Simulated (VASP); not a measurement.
# MnO2 in VASP: further runs

MnO2 is run at these levels: PBE; tasks: single point.

Everything below comes from runs of VASP 6.6.1. Logs are shortened: lines on timing, memory, paths and dates and some standing lists are left out, and cuts for length are marked.

### Step 1. The cell of the first run

The cell holds a sheet with vacuum, 3 atoms: a = 2.877 Å, b = 2.877 Å, c = 28.157 Å, α = 90.00°, β = 90.00°, γ = 120.00°.

The cell was built from a structure type or drawn by symmetry, and may not be a known phase.

### Step 2. Single point, PBE, collinear spin, ferromagnetic start

Input file INCAR:

```
ALGO     = Normal         # electronic algorithm
DIPOL    = 0.5 0.5 0.301
EDIFF    = 1E-6           # SCF threshold, eV
ENCUT    = 520            # plane-wave cutoff, eV
GGA      = PE             # functional
GGA_COMPAT= F            
IDIPOL   = 3            
ISIF     = 2              # what is computed and relaxed
ISMEAR   = 0              # smearing method
ISPIN    = 2              # spin polarisation
LASPH    = T              # aspherical terms in the spheres
LCHARG   = T              # write CHGCAR
LDIPOL   = T            
LELF     = T              # ELF
LMAXMIX  = 4              # l up to which the mixer works
LORBIT   = 11             # projections on sites
LREAL    = F              # projectors in reciprocal space
LVACPOTAV= T            
LVHAR    = T            
LWAVE    = F              # write WAVECAR
MAGMOM   = 2.77 0 0       # initial moments
NBANDS   = 24             # bands
NELM     = 200            # most SCF steps
NELMDL   = -8           
PREC     = Accurate       # precision mode
SIGMA    = 0.02           # smearing width, eV
```

Input file KPOINTS:

```
k-points
0
Gamma
  12 12 1
```

Input file POSCAR:

```
MnO2
1.0
    2.8770382846      0.0000000000      0.0000000000
   -1.4385191423      2.4915882422      0.0000000000
    0.0000000000      0.0000000000     28.1568184800
Mn O
1 2
Direct
    0.6666666667      0.3333333333      0.3014277458
    0.0000000000      0.0000000000      0.3353392584
    0.3333333333      0.6666666667      0.2675159366
```

Potentials or basis: VASP PAW PBE potentials, release 64 (Mn_sv, O).

Command:

```
cat potpaw_PBE.64/Mn_sv/POTCAR potpaw_PBE.64/O/POTCAR > POTCAR
mpirun -np 1 vasp_std > vasp.out
```

OUTCAR:

```text
EDIFF = 1E-6
   ENCUT = 520
   GGA = PE
   ISIF = 2
   ISMEAR = 0
   ISPIN = 2
   LASPH = T
   LORBIT = 11
   LREAL = F
   NELM = 200
   NELMDL = -8
   PREC = Accurate

 ion  position               nearest neighbor table
   1  0.667  0.333  0.301-   2 1.92   2 1.92   2 1.92   3 1.92   3 1.92   3 1.92
   2  0.000  0.000  0.335-   1 1.92   1 1.92   1 1.92
   3  0.333  0.667  0.268-   1 1.92   1 1.92   1 1.92

  LATTYP: Found a hexagonal cell.
 ALAT       =     2.8770382846
 C/A-ratio  =     9.7867375039

  Lattice vectors:

 A1 = (   2.8770382846,   0.0000000000,   0.0000000000)
 A2 = (  -1.4385191423,   2.4915882422,   0.0000000000)
 A3 = (   0.0000000000,   0.0000000000,  28.1568184800)

Analysis of symmetry for initial positions (statically):
=====================================================================
 Subroutine PRICEL returns:
 Original cell was already a primitive cell.

 Routine SETGRP: Setting up the symmetry group for a
 hexagonal supercell.

 Subroutine GETGRP returns: Found 12 space group operations
 (whereof  6 operations were pure point group operations)
 out of a pool of 24 trial point group operations.

The static configuration has the point symmetry C_3v.
 The point group associated with its full space group is D_3d.

Analysis of symmetry for dynamics (positions and initial velocities):
=====================================================================
 Subroutine PRICEL returns:
 Original cell was already a primitive cell.

 Routine SETGRP: Setting up the symmetry group for a
 hexagonal supercell.

 Subroutine GETGRP returns: Found 12 space group operations
 (whereof  6 operations were pure point group operations)
 out of a pool of 24 trial point group operations.

The dynamic configuration has the point symmetry C_3v.
 The point group associated with its full space group is D_3d.

Analysis of structural, dynamic, and magnetic symmetry:
=====================================================================
 Subroutine PRICEL returns:
 Original cell was already a primitive cell.

 Routine SETGRP: Setting up the symmetry group for a
 hexagonal supercell.

 Subroutine GETGRP returns: Found 12 space group operations
 (whereof  6 operations were pure point group operations)
 out of a pool of 24 trial point group operations.

The overall configuration has the point symmetry C_3v.
 The point group associated with its full space group is D_3d.

 Subroutine INISYM returns: Found 12 space group operations
 (whereof  6 operations are pure point group operations),
 and found     1 'primitive' translations

----------------------------------------------------------------------------------------

                                     Primitive cell

  volume of cell :     201.8392

  direct lattice vectors                    reciprocal lattice vectors
     2.877038285  0.000000000  0.000000000     0.347579664  0.200675213  0.000000000
    -1.438519142  2.491588242  0.000000000     0.000000000  0.401350425  0.000000000
     0.000000000  0.000000000 28.156818480     0.000000000  0.000000000  0.035515376

  length of vectors
     2.877038285  2.877038285 28.156818480     0.401350425  0.401350425  0.035515376

  position of ions in fractional coordinates (direct lattice)
     0.666666667  0.333333333  0.301427746
     0.000000000  0.000000000  0.335339258
     0.333333333  0.666666667  0.267515937

  ion indices of the primitive-cell ions
   primitive index   ion index
                 1           1
                 2           2
                 3           3

----------------------------------------------------------------------------------------

 KPOINTS: k-points

Automatic generation of k-mesh.
 Grid dimensions read from file:
 generate k-points for:   12   12    1

 Generating k-lattice:

  Cartesian coordinates                     Fractional coordinates (reciprocal lattice)
     0.028964972  0.016722934  0.000000000     0.083333333  0.000000000  0.000000000
     0.000000000  0.033445869  0.000000000     0.000000000  0.083333333  0.000000000
     0.000000000  0.000000000  0.035515376     0.000000000  0.000000000  1.000000000

  Length of vectors
     0.033445869  0.033445869  0.035515376

  Shift w.r.t. Gamma in fractional coordinates (k-lattice)
     0.000000000  0.000000000  0.000000000

 Subroutine IBZKPT returns following result:
 ===========================================

 Found     19 irreducible k-points:

 Following reciprocal coordinates:
            Coordinates               Weight
  0.000000  0.000000  0.000000      1.000000
  0.083333  0.000000  0.000000      6.000000
  0.166667  0.000000  0.000000      6.000000
  0.250000  0.000000  0.000000      6.000000
  0.333333  0.000000  0.000000      6.000000
  0.416667  0.000000  0.000000      6.000000
[... 11 lines left out ...]
  0.333333  0.250000  0.000000     12.000000
  0.333333  0.333333  0.000000      2.000000
   k-points           NKPTS =     19   k-points in BZ     NKDIM =     19   number of bands    NBANDS=     24
   number of dos      NEDOS =    301   number of ions     NIONS =      3
   total plane-waves  NPLWV = 120960
   dimension x,y,z NGX =    24 NGY =   24 NGZ =  210
   dimension x,y,z NGXF=    48 NGYF=   48 NGZF=  420
   ions per type =               1   2
   NGX,Y,Z   is equivalent  to a cutoff of  13.87, 13.87, 12.40 a.u.
   NGXF,Y,Z  is equivalent  to a cutoff of  27.74, 27.74, 24.80 a.u.
 SYSTEM =  unknown system
   PREC   = accura    normal or accurate (medium, high low for compatibility)
   ISTART =      0    job   : 0-new  1-cont  2-samecut
   ICHARG =      2    charge: 1-file 2-atom 10-const
   ISPIN  =      2    spin polarized calculation?
   LNONCOLLINEAR =      F non collinear calculations
   LSORBIT =      F    spin-orbit coupling
   LASPH  =      T    aspherical Exc in radial PAW
   ENCUT  =  520.0 eV  38.22 Ry    6.18 a.u.   5.35  5.35 52.35*2*pi/ulx,y,z
   NELM   =    200;   NELMIN=  2; NELMDL= -8     # of ELM steps
   EDIFF  = 0.1E-05   stopping-criterion for ELM
   LREAL  =      F    real-space projection
[... 7 lines left out ...]
   TEBEG  =    0.0;   TEEND  =   0.0 temperature during run
   PSTRESS=    0.0 pullay stress
   NELECT =      27.0000    total number of electrons
   NUPDOWN=      -1.0000    fix difference up-down
   EMIN   =  10.00;   EMAX   =-10.00  energy-range for DOS
   EFERMI =   0.00;   METHOD = LEGACY
   ISMEAR =     0;   SIGMA  =   0.02  broadening in eV -4-tet -1-fermi 0-gaus
   EFERMI_NEDOS =   21; number of points for ismear=-14 and -15
   IALGO  =     38    algorithm
   IMIX   =      4    mixing-type and parameters
     AMIX     =   0.40;   BMIX     =  1.00
     AMIX_MAG =   1.60;   BMIX_MAG =  1.00
  volume/ion in A,a.u.               =      67.28       454.03
  Fermi-wavevector in a.u.,A,eV,Ry     =   0.837261  1.582194  9.537768  0.701006
  Thomas-Fermi vector in A             =   1.951122
   LORBIT       =     11    0 simple, 1 ext, 2 COOP (PROOUT), +10 PAW based schemes
   GGA     = PE    functional components
   LHFCALC =     F    Hartree Fock is set to
   AEXX    =    0.0000 exact exchange contribution
   IVDW    =     0    specifies the selected vdW correction
   LEPSILON=     F    determine dielectric tensor
   LRPA    =     F    only Hartree local field effects (RPA)
 spin polarized calculation
 Gauss-broadening in eV      SIGMA  =   0.02
  energy-cutoff  :      520.00
  volume of cell :      201.84
 maximum number of plane-waves:      5481
 NGX is ok and might be reduce to    24
   NGX = 11   NGY = 11   NGZ =105

 dipolmoment           0.000000      0.000000     -0.000000 electrons x Angstroem

 number of electron      27.0000019 magnetization       2.9999398

 dipolmoment           0.000000      0.000000      0.000045 electrons x Angstroem

 Free energy of the ion-electron system (eV)
  ---------------------------------------------------
  ext. energy  EPLUGINS =         0.00000000
  ---------------------------------------------------
  free energy    TOTEN  =       -24.03305906 eV

  energy without entropy =      -24.03305906  energy(sigma->0) =      -24.03305906

 E-fermi :  -5.6750     XC(G=0):  -2.0640

 val. band max:       -5.8129235555   @ k =   0.0833   0.0000   0.0000
 cond. band min:      -4.7194834754   @ k =   0.0000   0.0000   0.0000
 fundamental gap:      1.0934400801
 Fermi energy:        -5.6749563102

 spin component 1

 k-point     1 :       0.0000    0.0000    0.0000
  band No.  band energies     occupation
      1     -87.2224      1.00000
      2     -55.8599      1.00000
      3     -55.8532      1.00000
      4     -55.8532      1.00000
      5     -25.0225      1.00000
      6     -22.9303      1.00000
[... 16 lines left out ...]
     23       3.3529      0.00000
     24       3.4373      0.00000

 k-point     2 :       0.0833    0.0000    0.0000
  band No.  band energies     occupation
      1     -87.2213      1.00000
      2     -55.8632      1.00000
      3     -55.8584      1.00000
      4     -55.8556      1.00000
      5     -24.9363      1.00000
      6     -22.9517      1.00000
[... 16 lines left out ...]
     23       3.5282      0.00000
     24       3.6352      0.00000
[... 430 lines left out ...]
     23       8.5483      0.00000
     24       8.6887      0.00000

 k-point    19 :       0.3333    0.3333    0.0000
  band No.  band energies     occupation
      1     -87.2038      1.00000
      2     -55.9558      1.00000
      3     -55.9557      1.00000
      4     -55.8324      1.00000
      5     -23.3339      1.00000
      6     -23.3335      1.00000
[... 16 lines left out ...]
     23       9.1112      0.00000
     24       9.8988      0.00000
 Fermi energy:        -5.6749563102

 spin component 2

 k-point     1 :       0.0000    0.0000    0.0000
  band No.  band energies     occupation
      1     -84.0080      1.00000
      2     -52.7693      1.00000
      3     -52.7693      1.00000
      4     -52.5965      1.00000
      5     -24.8786      1.00000
      6     -22.8353      1.00000
[... 16 lines left out ...]
     23       3.3318      0.00000
     24       3.5466      0.00000

 k-point     2 :       0.0833    0.0000    0.0000
  band No.  band energies     occupation
      1     -84.0068      1.00000
      2     -52.7812      1.00000
      3     -52.7720      1.00000
      4     -52.5945      1.00000
      5     -24.7935      1.00000
      6     -22.8551      1.00000
[... 16 lines left out ...]
     23       3.5028      0.00000
     24       3.7443      0.00000
[... 430 lines left out ...]
     23       8.6689      0.00000
     24       8.7963      0.00000

 k-point    19 :       0.3333    0.3333    0.0000
  band No.  band energies     occupation
      1     -83.9868      1.00000
      2     -52.8906      1.00000
      3     -52.8906      1.00000
      4     -52.5612      1.00000
      5     -23.2198      1.00000
      6     -23.2194      1.00000
[... 16 lines left out ...]
     23       9.3043      0.00000
     24       9.9543      0.00000

------------------------ aborting loop because EDIFF is reached ----------------------------------------

  FORCE on cell =-STRESS in cart. coord.  units (eV):
  Direction    XX          YY          ZZ          XY          YZ          ZX
  --------------------------------------------------------------------------------------
  -------------------------------------------------------------------------------------
  Total       -0.2775169     -0.2775169     -0.3197434      0.0000000      0.0000000      0.0000000
  in kB       -2.2028983     -2.2028983     -2.5380882      0.0000000      0.0000000      0.0000000
  external PRESSURE =      -2.3146283 kB  Pullay stress =       0.0000000 kB

 VOLUME and BASIS-vectors are now :
 -----------------------------------------------------------------------------
  energy-cutoff  :      520.00
  volume of cell :      201.84
      direct lattice vectors                 reciprocal lattice vectors
     2.877038285  0.000000000  0.000000000     0.347579664  0.200675213  0.000000000
    -1.438519142  2.491588242  0.000000000     0.000000000  0.401350425  0.000000000
     0.000000000  0.000000000 28.156818480     0.000000000  0.000000000  0.035515376

 POSITION                                       TOTAL-FORCE (eV/Angst)
 -----------------------------------------------------------------------------------
      1.43852      0.83053      8.48725         0.000000      0.000000      0.000000
      0.00000      0.00000      9.44209        -0.000000      0.000000     -0.009971
     -0.00000      1.66106      7.53240         0.000000      0.000000      0.009971
 -----------------------------------------------------------------------------------
    total drift:                               -0.000000      0.000000      0.017549

  FREE ENERGIE OF THE ION-ELECTRON SYSTEM (eV)
  ---------------------------------------------------
  free  energy   TOTEN  =       -24.0330590627 eV

  energy  without entropy=      -24.0330590627  energy(sigma->0) =      -24.03305906

 vacuum level on the upper side and lower side of the slab         1.923         1.922

 total charge

# of ion       s       p       d       tot
------------------------------------------
    1        2.194   6.102   4.435  12.731
    2        1.581   3.409   0.000   4.990
    3        1.581   3.409   0.000   4.990
--------------------------------------------------
tot          5.356  12.920   4.435  22.711

 magnetization (x)

# of ion       s       p       d       tot
------------------------------------------
    1        0.023   0.017   2.695   2.736
    2        0.003   0.031   0.000   0.035
    3        0.003   0.031   0.000   0.035
--------------------------------------------------
tot          0.030   0.080   2.695   2.805
```

Wall time 5.2 min (1 thread of Intel Xeon 6975P-C (Granite Rapids), shared host); peak memory 0.49 GiB.

What came out:

```yaml
Free_energy: -24.0331 eV
Largest_force: 0.010 eV/Å
Band_gap_on_the_k_mesh: 1.09 eV (least direct gap 1.13 eV)
Net_moment: 3.00 μB per cell
Site_moments: Mn +2.74; O +0.04 μB
Valence_electrons_inside_the_program's_atomic_spheres: Mn 12.73; O 4.99
```

Forces on the atoms (eV/Å):
```
Mn   0.000  0.000  0.000
O    0.000  0.000 -0.010
O    0.000  0.000  0.010
```

Caveat: only a ferromagnetic start was run, and an antiferromagnetic order may lie lower in energy.

[end of part 1 of 2]
